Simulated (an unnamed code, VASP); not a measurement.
# AlRu: VASP beside the unnamed code

Aim: how closely do two programs agree when they are given the same cell, functional and k mesh? The cell is taken from a series of runs on this material, whose earlier steps may have relaxed, scaled, displaced or heated it; both programs get it as it stands.

Method: plane waves, with VASP 6.6.1 beside it; LDA, in the unnamed code.

## Step 1: The structure

Symmetry: P4/mmm, No. 123, tetragonal system. The conventional cell has a = 2.935 Å, b = 2.935 Å, c = 3.013 Å, α = 90.00°, β = 90.00°, γ = 90.00°. Nearest to Al lie 8 Ru at 2.56 Å. Nearest to Ru lie 8 Al at 2.56 Å. Farther neighbours are not listed.

## Step 2: unnamed code: zone-centre phonons, LDA

The unnamed code runs on its PAW soft_1 files.

Second derivatives magnify differences that forces hide, and they need a tight electronic threshold.

The input, input.yaml:

```yaml
crystal:
  lattice:
    - [2.934913963, 0.0, 0.0]
    - [0.0, 2.934913963, 0.0]
    - [0.0, 0.0, 3.0127111296]
  atoms:
    - { symbol: Al, position: [0.0, 0.0, 0.0] }
    - { symbol: Ru, position: [0.5, 0.5, 0.5] }
kpoints:
  mp_grid: { grid: [16, 16, 16] }
hamiltonian:
  xc: lda
  pseudopotentials: { kind: paw, paw: { folder: soft_1 }, xc_functional: pbe }
scf:
  occupations: { method: methfessel_paxton, width: 0.2 }
output:
  eigenvalues: true
phonons:
  method: dfpt
```

The run is started by

```sh
dft run input.yaml --threads 4 --pin off --max-ram 10240MiB --backend cpu --events-out ev --progress --plain --runs-dir out
```

Numbers of over 12 decimals in the logs are rounded to 6 here.

The program printed:

```text
zone centre: on kpoints.mp_grid the ground state, and the responses unless they are solved on pairs of k-points, stand on 729 of the mesh's 4096 k-points, reduced under 8 symmetry operations, with k and −k counted as one. Each operation leaves every solved displacement unchanged or reverses it
Engine: dft, aarch64-unknown-linux-gnu
Pseudopotentials: kind: paw
Pseudopotential: Al, paw, valence charge 3, recommended cutoff 420 eV (normal), soft_1/Al.paw
Pseudopotential: Ru, paw, valence charge 16, recommended cutoff 420 eV (normal), soft_1/Ru.paw
Functional definition: SPW92
  exchange = slater_x
  correlation = pw_c
Crystal: 2 atoms, lattice volume = 25.951 Å³
Basis set: ecut = 420 eV, 487 PW (Γ), exchange–correlation on 40×40×48 points (8 copies of the dense FFT grid, shifted against one another)
Bands: 14, of which v1, the nominal top of the filled ones, is band 10 counted from 1 (9 counted from 0)
Symmetry: 16 space group operations
k-points: 729 of 4096 (irreducible under 8 space group operations)
Non-local potential: Al, projectors of the file, l = 0: 2, l = 1: 2, l = 2: 1
Non-local potential: Ru, projectors of the file, l = 0: 3, l = 1: 2, l = 2: 2, l = 3: 1
PAW form: soft (Blöchl's): semilocal exchange-correlation on the pseudo side does not see the compensation charge
PAW frozen core: Al, regenerated for the run's functional, and the local potential with it (the file was generated under x = pbe(κ = 0.804, μ = 0.219515), c = pbe(β = 0.066725))
PAW frozen core: Ru, regenerated for the run's functional, and the local potential with it (the file was generated under x = pbe(κ = 0.804, μ = 0.219515), c = pbe(β = 0.066725))
PAW one-centre angular grid: Al, 110 points (default); XC on 64 Gauss nodes
PAW one-centre angular grid: Ru, 590 points (default); XC on 64 Gauss nodes
Initial density: superposition of atomic densities (chi_scale 0.1, normalization cell, long waves kept (reshape's long-wave potential 0.00 eV rms))
Initial wavefunctions: pseudopotential atomic-orbital guess
Functional: x = slater, c = lda
SCF iter   1: F=—  HF=-6273.546235 eV  |F-HF|=—  |Δ(HF+E_count)|=         —  Δρ=1.17e-1  dr2=4.17e0  ethr=3.10e-3  ⟨swp⟩=4.7  Hψ=49609  notcnv=0
preconditioner: auto → none  [metal: Δε(μ)=0.012 eV  Ē_g=8.991 eV  σ=0.200 eV  W_gap=0.05  n_scr=6 (ndim 8)  ℏωp=24.2 eV  f_vac=0.000  D(μ)=1.37/eV (n_scr^D=18)  sad-step TF]
SCF iter   2: F=—  HF=-6272.854104 eV  |F-HF|=—  |Δ(HF+E_count)|=   6.92e-1  S|Δr|=    0.00e0  Δρ=6.90e-2  dr2=1.52e0  ethr=3.10e-3  ⟨swp⟩=2.9  Hψ=22950  notcnv=0  defer=56
SCF iter   3: F=—  HF=-6272.491372 eV  |F-HF|=—  |Δ(HF+E_count)|=   3.63e-1  S|Δr|=    0.00e0  Δρ=3.99e-3  dr2=4.21e-3  ethr=3.10e-3  ⟨swp⟩=2.1  Hψ=16835  notcnv=0  defer=56
SCF iter   4: F=—  HF=-6272.490799 eV  |F-HF|=—  |Δ(HF+E_count)|=   5.73e-4  S|Δr|=    0.00e0  Δρ=4.95e-4  dr2=1.41e-5  ethr=2.22e-5  ⟨swp⟩=1.4  Hψ=16619  notcnv=0  defer=56
SCF iter   5: F=—  HF=-6272.490810 eV  |F-HF|=—  |Δ(HF+E_count)|=   1.08e-5  S|Δr|=    0.00e0  Δρ=8.53e-5  dr2=1.03e-6  ethr=7.42e-8  ⟨swp⟩=2.3  Hψ=16414  notcnv=0  defer=56
SCF iter   6: F=—  HF=-6272.490811 eV  |F-HF|=—  |Δ(HF+E_count)|=   8.56e-7  S|Δr|=    0.00e0  Δρ=1.87e-5  dr2=6.84e-8  ethr=5.43e-9  ⟨swp⟩=2.0  Hψ=16385  notcnv=0  defer=56
SCF iter   7: F=—  HF=-6272.490811 eV  |F-HF|=—  |Δ(HF+E_count)|=   2.16e-8  S|Δr|=    0.00e0  Δρ=4.43e-6  dr2=4.72e-9  ethr=3.60e-10  ⟨swp⟩=2.8  Hψ=17624  notcnv=0  defer=56
SCF iter   8: F=-6272.490811 eV  HF=-6272.490811 eV  |F-HF|=9.09e-13  |Δ(HF+E_count)|=   1.55e-9  S|Δr|=    0.00e0  Δρ=2.43e-7  dr2=9.15e-12  ethr=1.00e-12  ⟨swp⟩=4.7  Hψ=52191  notcnv=0
the search or the solves at the SCF's close seem to have found levels that the self-consistency loop had missed (the run counts 1). By its estimate they hold under 1e-12 electrons; where the run keeps them, the occupations were computed again with them
SCF 1 converged in 8 iterations: F = -6272.490811 eV  dr2 = 9.15e-12
  greatest PAW one-centre occupation: 1.000 electrons in one spin orbital (limit 2), on the Ru atom at site 1 (counted from 0), in its partial waves of l = 0
DFPT response loops at Γ: preconditioner auto → Kerker (q_TF=auto, 2.590 Å⁻¹) (partly filled bands, converged f_vac=0.000); β = 1.00, the filter's whole step (`scf.mixing.beta` (0.50) is not read by the response loops under this deck's `scf.mixing.preconditioner`; to damp them name `kerker` or `kerker_dos`, under which they read `scf.mixing.beta`, and type it under 1.00, their step now; both keys bind the ground state too); Broyden in place of MSR1
SCF converged after 8 iterations
Stability not checked: this state was not tested for a lower state beside it, because cold or Methfessel-Paxton smearing, or corrected tetrahedra, fill the levels in a way that the test cannot read (fill_not_monotonic; see scf.lower_state_search)
Free energy (F): -6272.490811 eV
Harris-Foulkes:  -6272.490811 eV  (|F-HF|=9.09e-13)
Internal energy: -6272.489407 eV  (E = F + TS)
E sigma→0 (E₀):  -6272.490460 eV
Entropy (-TS):   -0.001404 eV (-0.702 meV/atom)
Fermi energy:    16.350966 eV
--- Per-component energies (eV) ---
  E_band       = -116.000560
  E_kinetic    = 489.880981
  E_local      = -1788.164286  (includes V_loc(G=0)·N_el)
  E_nonlocal   = 431.859282
  E_hartree    = 646.728313
  E_xc         = -208.935836
  E_vxc        = -247.215696  (∫ρ·V_xc dr)
  E_paw        = -3829.068392  (= ΣΔE_a)
  E_vpaw       = -295.818037  (= ΣTr[D̂ρ^β])
  E_aug_tail   = 0.000602  (compensation charges beyond the density's cutoff)
  E_ewald      = -2015.417472
  E_core_change = 0.627401  (= ΣΔE_core)
  E_smearing   = -0.001404  (= −TS)
  E_closure    = 0.000000  (closes the sum)
  Σ components = -6272.490811   (vs F -6272.490811, Δ=0.00e0)
--- Band table (eV; the first three rows and the last of 729) ---
  k-point 0: bands = [... 6 lower, 12.5758, 16.4786, 16.4786, 16.6468, 21.9792, 22.7808, 22.7808, 27.4377]
  k-point 1: bands = [... 6 lower, 12.6009, 16.3898, 16.3898, 16.6554, 21.6449, 22.9288, 22.9288, 27.2525]
  k-point 2: bands = [... 6 lower, 12.6737, 16.1540, 16.1540, 16.6802, 20.8674, 23.3425, 23.3425, 26.7617]
  k-point 728: bands = [... 6 lower, 11.5609, 17.9190, 18.1257, 19.0158, 20.4109, 20.5801, 20.5801, 25.0696]
--- Phonons (Γ-DFPT): 4 representative perturbations + reference, on 729 of 4096 k-points (Σ response iterations 12) ---
  k mesh reduced under 8 symmetry operations, with k and −k counted as one. Each operation leaves every solved displacement unchanged or reverses it
  ASR residual: 1.392e-4 → 0.000e0 eV/Å²; symmetrization residual: 2.158e-6 eV/Å²
  ASR residual per site (eV/Å²): 3.13e-5 1.39e-4
  Γ frequencies (cm⁻¹): 0.00 0.00 0.00 318.35 318.35 324.51
  non-analytic LO–TO correction: not included (Born effective charges unavailable; polar crystals: no LO–TO splitting at Γ)
```

It took 24 s on 4 threads of Arm Neoverse V1, shared host; peak memory 0.94 GiB.

The column dr2 measures how far the density is from self-consistency, as an energy; F and HF (Harris–Foulkes) agree once it is small.

## Step 3: VASP: zone-centre phonons, LDA

The same cell, functional (in two slightly different forms), mesh and smearing now go to VASP, with its own data sets.

Lines of VASP's logs that name or quote its potential files are left out.

The input, INCAR:

```
SYSTEM = AlRu
PREC = Accurate
ENCUT = 500
EDIFF = 1E-08
NELM = 120
ISMEAR = 1
SIGMA = 0.2
LREAL = .FALSE.
ALGO = Normal
GGA = CA
NBANDS = 14
LASPH = .TRUE.
LORBIT = 11
LWAVE = .FALSE.
LCHARG = .FALSE.
ISIF = 2
IBRION = 8
GGA_COMPAT = .FALSE.
KPAR = 2
```

The input, POSCAR:

```
AlRu
1.0
    2.9349139630      0.0000000000      0.0000000000
    0.0000000000      2.9349139630      0.0000000000
    0.0000000000      0.0000000000      3.0127111296
Al Ru
1 1
Direct
    0.0000000000      0.0000000000      0.0000000000
    0.5000000000      0.5000000000      0.5000000000
```

The input, KPOINTS:

```
Automatic mesh
0
Gamma
16 16 16
0 0 0
```

PAW data sets: Al and Ru_pv (LDA family, release 64).

The run is started by

```sh
mpirun -np 2 vasp_std
```

The program printed:

```text
[banner, memory and clock lines left out]
running    2 mpi-ranks, on    1 nodes
 distrk:  each k-point on    1 cores,    2 groups
 distr:  one band on    1 cores,    1 groups

 POSCAR found type information on POSCAR AlRu
 POSCAR found :  2 types and       2 ions
 LDA part: xc-table for (Slater(with rela. corr.)+CA(PZ))
 , standard interpolation
 POSCAR, INCAR and KPOINTS ok, starting setup
 FFT: planning ... GRIDC
 FFT: planning ... GRID_SOFT
 FFT: planning ... GRID
 WAVECAR not read
 entering main loop
       N       E                     dE             d eps       ncg     rms          rms(c)
DAV:   1     0.112457624981E+03    0.11246E+03   -0.92942E+03 11674   0.110E+03
DAV:   2    -0.149484234825E+02   -0.12741E+03   -0.12174E+03 12576   0.317E+02
DAV:   3    -0.168574479379E+02   -0.19090E+01   -0.18993E+01 13728   0.411E+01
DAV:   4    -0.168721334089E+02   -0.14685E-01   -0.14682E-01 14596   0.363E+00
DAV:   5    -0.168723603158E+02   -0.22691E-03   -0.22689E-03 14342   0.380E-01    0.132E+01
DAV:   6    -0.162675613136E+02    0.60480E+00   -0.25753E+00 11904   0.185E+01    0.245E+00
DAV:   7    -0.161942194962E+02    0.73342E-01   -0.20944E-01 12078   0.543E+00    0.227E+00
DAV:   8    -0.161740417808E+02    0.20178E-01   -0.22645E-02 14010   0.115E+00    0.205E-01
DAV:   9    -0.161738747536E+02    0.16703E-03   -0.71716E-04 14378   0.158E-01    0.131E-01
DAV:  10    -0.161738558886E+02    0.18865E-04   -0.40757E-05 13704   0.756E-02    0.137E-02
DAV:  11    -0.161738548371E+02    0.10515E-05   -0.43717E-06 14748   0.253E-02    0.653E-03
DAV:  12    -0.161738547568E+02    0.80260E-07   -0.10604E-07 13956   0.317E-03    0.558E-04
DAV:  13    -0.161738547562E+02    0.65552E-09   -0.38623E-09 10876   0.668E-04
   1 F= -.16173855E+02 E0= -.16173383E+02  d E =-.141608E-02
 Linear response reoptimize wavefunctions to high precision
DAV:   1    -0.161738547562E+02   -0.32514E-10   -0.35655E-10 10908   0.192E-04
 Linear response DOF=           4
 Linear response progress:
  Degree of freedom:   1/  4
       N       E                     dE             d eps       ncg     rms          rms(c)
RMM:   1    -0.651525310977E-02   -0.65153E-02    0.31981E-03 37487   0.110E+00
RMM:   2    -0.599429896931E-02    0.52095E-03   -0.38237E-04 30376   0.144E-01    0.613E-02
RMM:   3    -0.593534333905E-02    0.58956E-04   -0.16513E-04 29992   0.790E-02    0.291E-02
RMM:   4    -0.599840438998E-02   -0.63061E-04   -0.86026E-05 31927   0.535E-02    0.699E-03
RMM:   5    -0.600101799122E-02   -0.26136E-05   -0.24239E-06 30737   0.147E-02    0.181E-03
RMM:   6    -0.600410774269E-02   -0.30898E-05   -0.21699E-07 35075   0.392E-03    0.710E-04
RMM:   7    -0.600268947048E-02    0.14183E-05   -0.22273E-08 32878   0.114E-03    0.995E-05
RMM:   8    -0.600281967283E-02   -0.13020E-06   -0.34153E-09 34711   0.300E-04    0.720E-05
RMM:   9    -0.600290349862E-02   -0.83826E-07   -0.91241E-10 36975   0.893E-05    0.184E-05
RMM:  10    -0.600290480002E-02   -0.13014E-08   -0.12839E-09 36214   0.364E-05    0.275E-06
 first order change of Fermi-energy   0.13772E-03
 force on displaced ion       1 direction 1 :  -8.072   0.000   0.000
 Linear response progress:
  Degree of freedom:   2/  4
       N       E                     dE             d eps       ncg     rms          rms(c)
RMM:   1    -0.689845793933E-02   -0.68985E-02    0.71573E-03 20696   0.119E+00
RMM:   2    -0.649713814030E-02    0.40132E-03   -0.45542E-04 16965   0.155E-01    0.658E-02
RMM:   3    -0.641369370355E-02    0.83444E-04   -0.22907E-04 16651   0.891E-02    0.302E-02
RMM:   4    -0.647929364586E-02   -0.65600E-04   -0.10680E-04 17712   0.578E-02    0.750E-03
RMM:   5    -0.648096441651E-02   -0.16708E-05   -0.31789E-06 16946   0.164E-02    0.207E-03
RMM:   6    -0.648523823702E-02   -0.42738E-05   -0.34443E-07 19091   0.464E-03    0.792E-04
RMM:   7    -0.648339433371E-02    0.18439E-05   -0.36212E-08 18264   0.138E-03    0.108E-04
RMM:   8    -0.648349893890E-02   -0.10461E-06   -0.42173E-09 19038   0.339E-04    0.845E-05
RMM:   9    -0.648358534925E-02   -0.86410E-07   -0.14011E-09 20349   0.943E-05    0.143E-05
RMM:  10    -0.648359427732E-02   -0.89281E-08    0.92724E-11 19835   0.404E-05    0.367E-06
 first order change of Fermi-energy  -0.17255E-03
 force on displaced ion       1 direction 3 :  -0.000   0.000  -8.393
 Linear response progress:
  Degree of freedom:   3/  4
       N       E                     dE             d eps       ncg     rms          rms(c)
RMM:   1    -0.530587761795E+00   -0.53059E+00    0.41396E+00 21432   0.641E+01
RMM:   2    -0.639445379739E+00   -0.10886E+00   -0.11915E-01 30290   0.306E+00    0.155E-01
RMM:   3    -0.639631340330E+00   -0.18596E-03   -0.21423E-03 35077   0.360E-01    0.873E-02
RMM:   4    -0.639154693131E+00    0.47665E-03   -0.21502E-04 35442   0.136E-01    0.206E-02
RMM:   5    -0.639083919041E+00    0.70774E-04   -0.16450E-05 37466   0.340E-02    0.956E-03
RMM:   6    -0.639035917308E+00    0.48002E-04   -0.16678E-06 38442   0.100E-02    0.832E-04
RMM:   7    -0.639037545443E+00   -0.16281E-05   -0.35208E-07 39461   0.228E-03    0.349E-04
RMM:   8    -0.639039383062E+00   -0.18376E-05   -0.39623E-07 39923   0.844E-04    0.122E-04
RMM:   9    -0.639040096747E+00   -0.71369E-06   -0.38717E-08 41018   0.424E-04    0.665E-05
RMM:  10    -0.639041279168E+00   -0.11824E-05   -0.94956E-09 40828   0.291E-04    0.705E-06
RMM:  11    -0.639041221570E+00    0.57598E-07    0.11553E-09 45672   0.187E-04    0.379E-06
RMM:  12    -0.639041137185E+00    0.84385E-07   -0.10555E-08 44589   0.149E-04    0.166E-06
RMM:  13    -0.639041118805E+00    0.18380E-07   -0.10446E-08 44887   0.130E-04    0.781E-07
RMM:  14    -0.639041121236E+00   -0.24314E-08   -0.19771E-08 44869   0.119E-04    0.633E-07
 first order change of Fermi-energy   0.80233E-03
 force on displaced ion       2 direction 1 :  -8.075   0.000   0.000
 Linear response progress:
  Degree of freedom:   4/  4
       N       E                     dE             d eps       ncg     rms          rms(c)
RMM:   1    -0.535590622644E+00   -0.53559E+00    0.42240E+00 11962   0.641E+01
RMM:   2    -0.644839768796E+00   -0.10925E+00   -0.12014E-01 16822   0.306E+00    0.162E-01
RMM:   3    -0.645105842203E+00   -0.26607E-03   -0.21451E-03 19416   0.357E-01    0.911E-02
RMM:   4    -0.644711188411E+00    0.39465E-03   -0.22347E-04 19415   0.137E-01    0.205E-02
RMM:   5    -0.644632539130E+00    0.78649E-04   -0.17963E-05 20794   0.348E-02    0.105E-02
RMM:   6    -0.644567230853E+00    0.65308E-04   -0.17392E-06 20887   0.103E-02    0.669E-04
RMM:   7    -0.644569456557E+00   -0.22257E-05   -0.27192E-07 22121   0.238E-03    0.359E-04
RMM:   8    -0.644573055871E+00   -0.35993E-05   -0.23411E-07 22252   0.843E-04    0.138E-04
RMM:   9    -0.644574236357E+00   -0.11805E-05   -0.10506E-07 22371   0.469E-04    0.582E-05
RMM:  10    -0.644575237529E+00   -0.10012E-05   -0.11468E-07 23021   0.306E-04    0.750E-06
RMM:  11    -0.644575213359E+00    0.24170E-07   -0.85981E-08 24724   0.191E-04    0.388E-06
RMM:  12    -0.644575161591E+00    0.51768E-07   -0.62366E-08 24866   0.151E-04    0.149E-06
RMM:  13    -0.644575121776E+00    0.39814E-07   -0.58026E-08 25139   0.129E-04    0.814E-07
RMM:  14    -0.644575126342E+00   -0.45659E-08   -0.53215E-08 24615   0.116E-04    0.560E-07
 first order change of Fermi-energy   0.20805E-02
 force on displaced ion       2 direction 3 :  -0.000  -0.000  -8.401
 Linear response finished
```

(Part 1 of 2 ends here.)

[Lines on the potential files, build, host, timing and source positions are cut from VASP's logs without a mark.]

[Logs are printed without paths, hosts, clocks, repeated set-up lines and the standing remarks that a program may print on its own settings, such as how far it seeks lower states.]

[Hosts, paths, dates, database ids (printed as entryN), source tags and the programs' standing remarks are cut or masked in the printed files.]

[VASP runs that did not converge can be left out without a line of their own.]
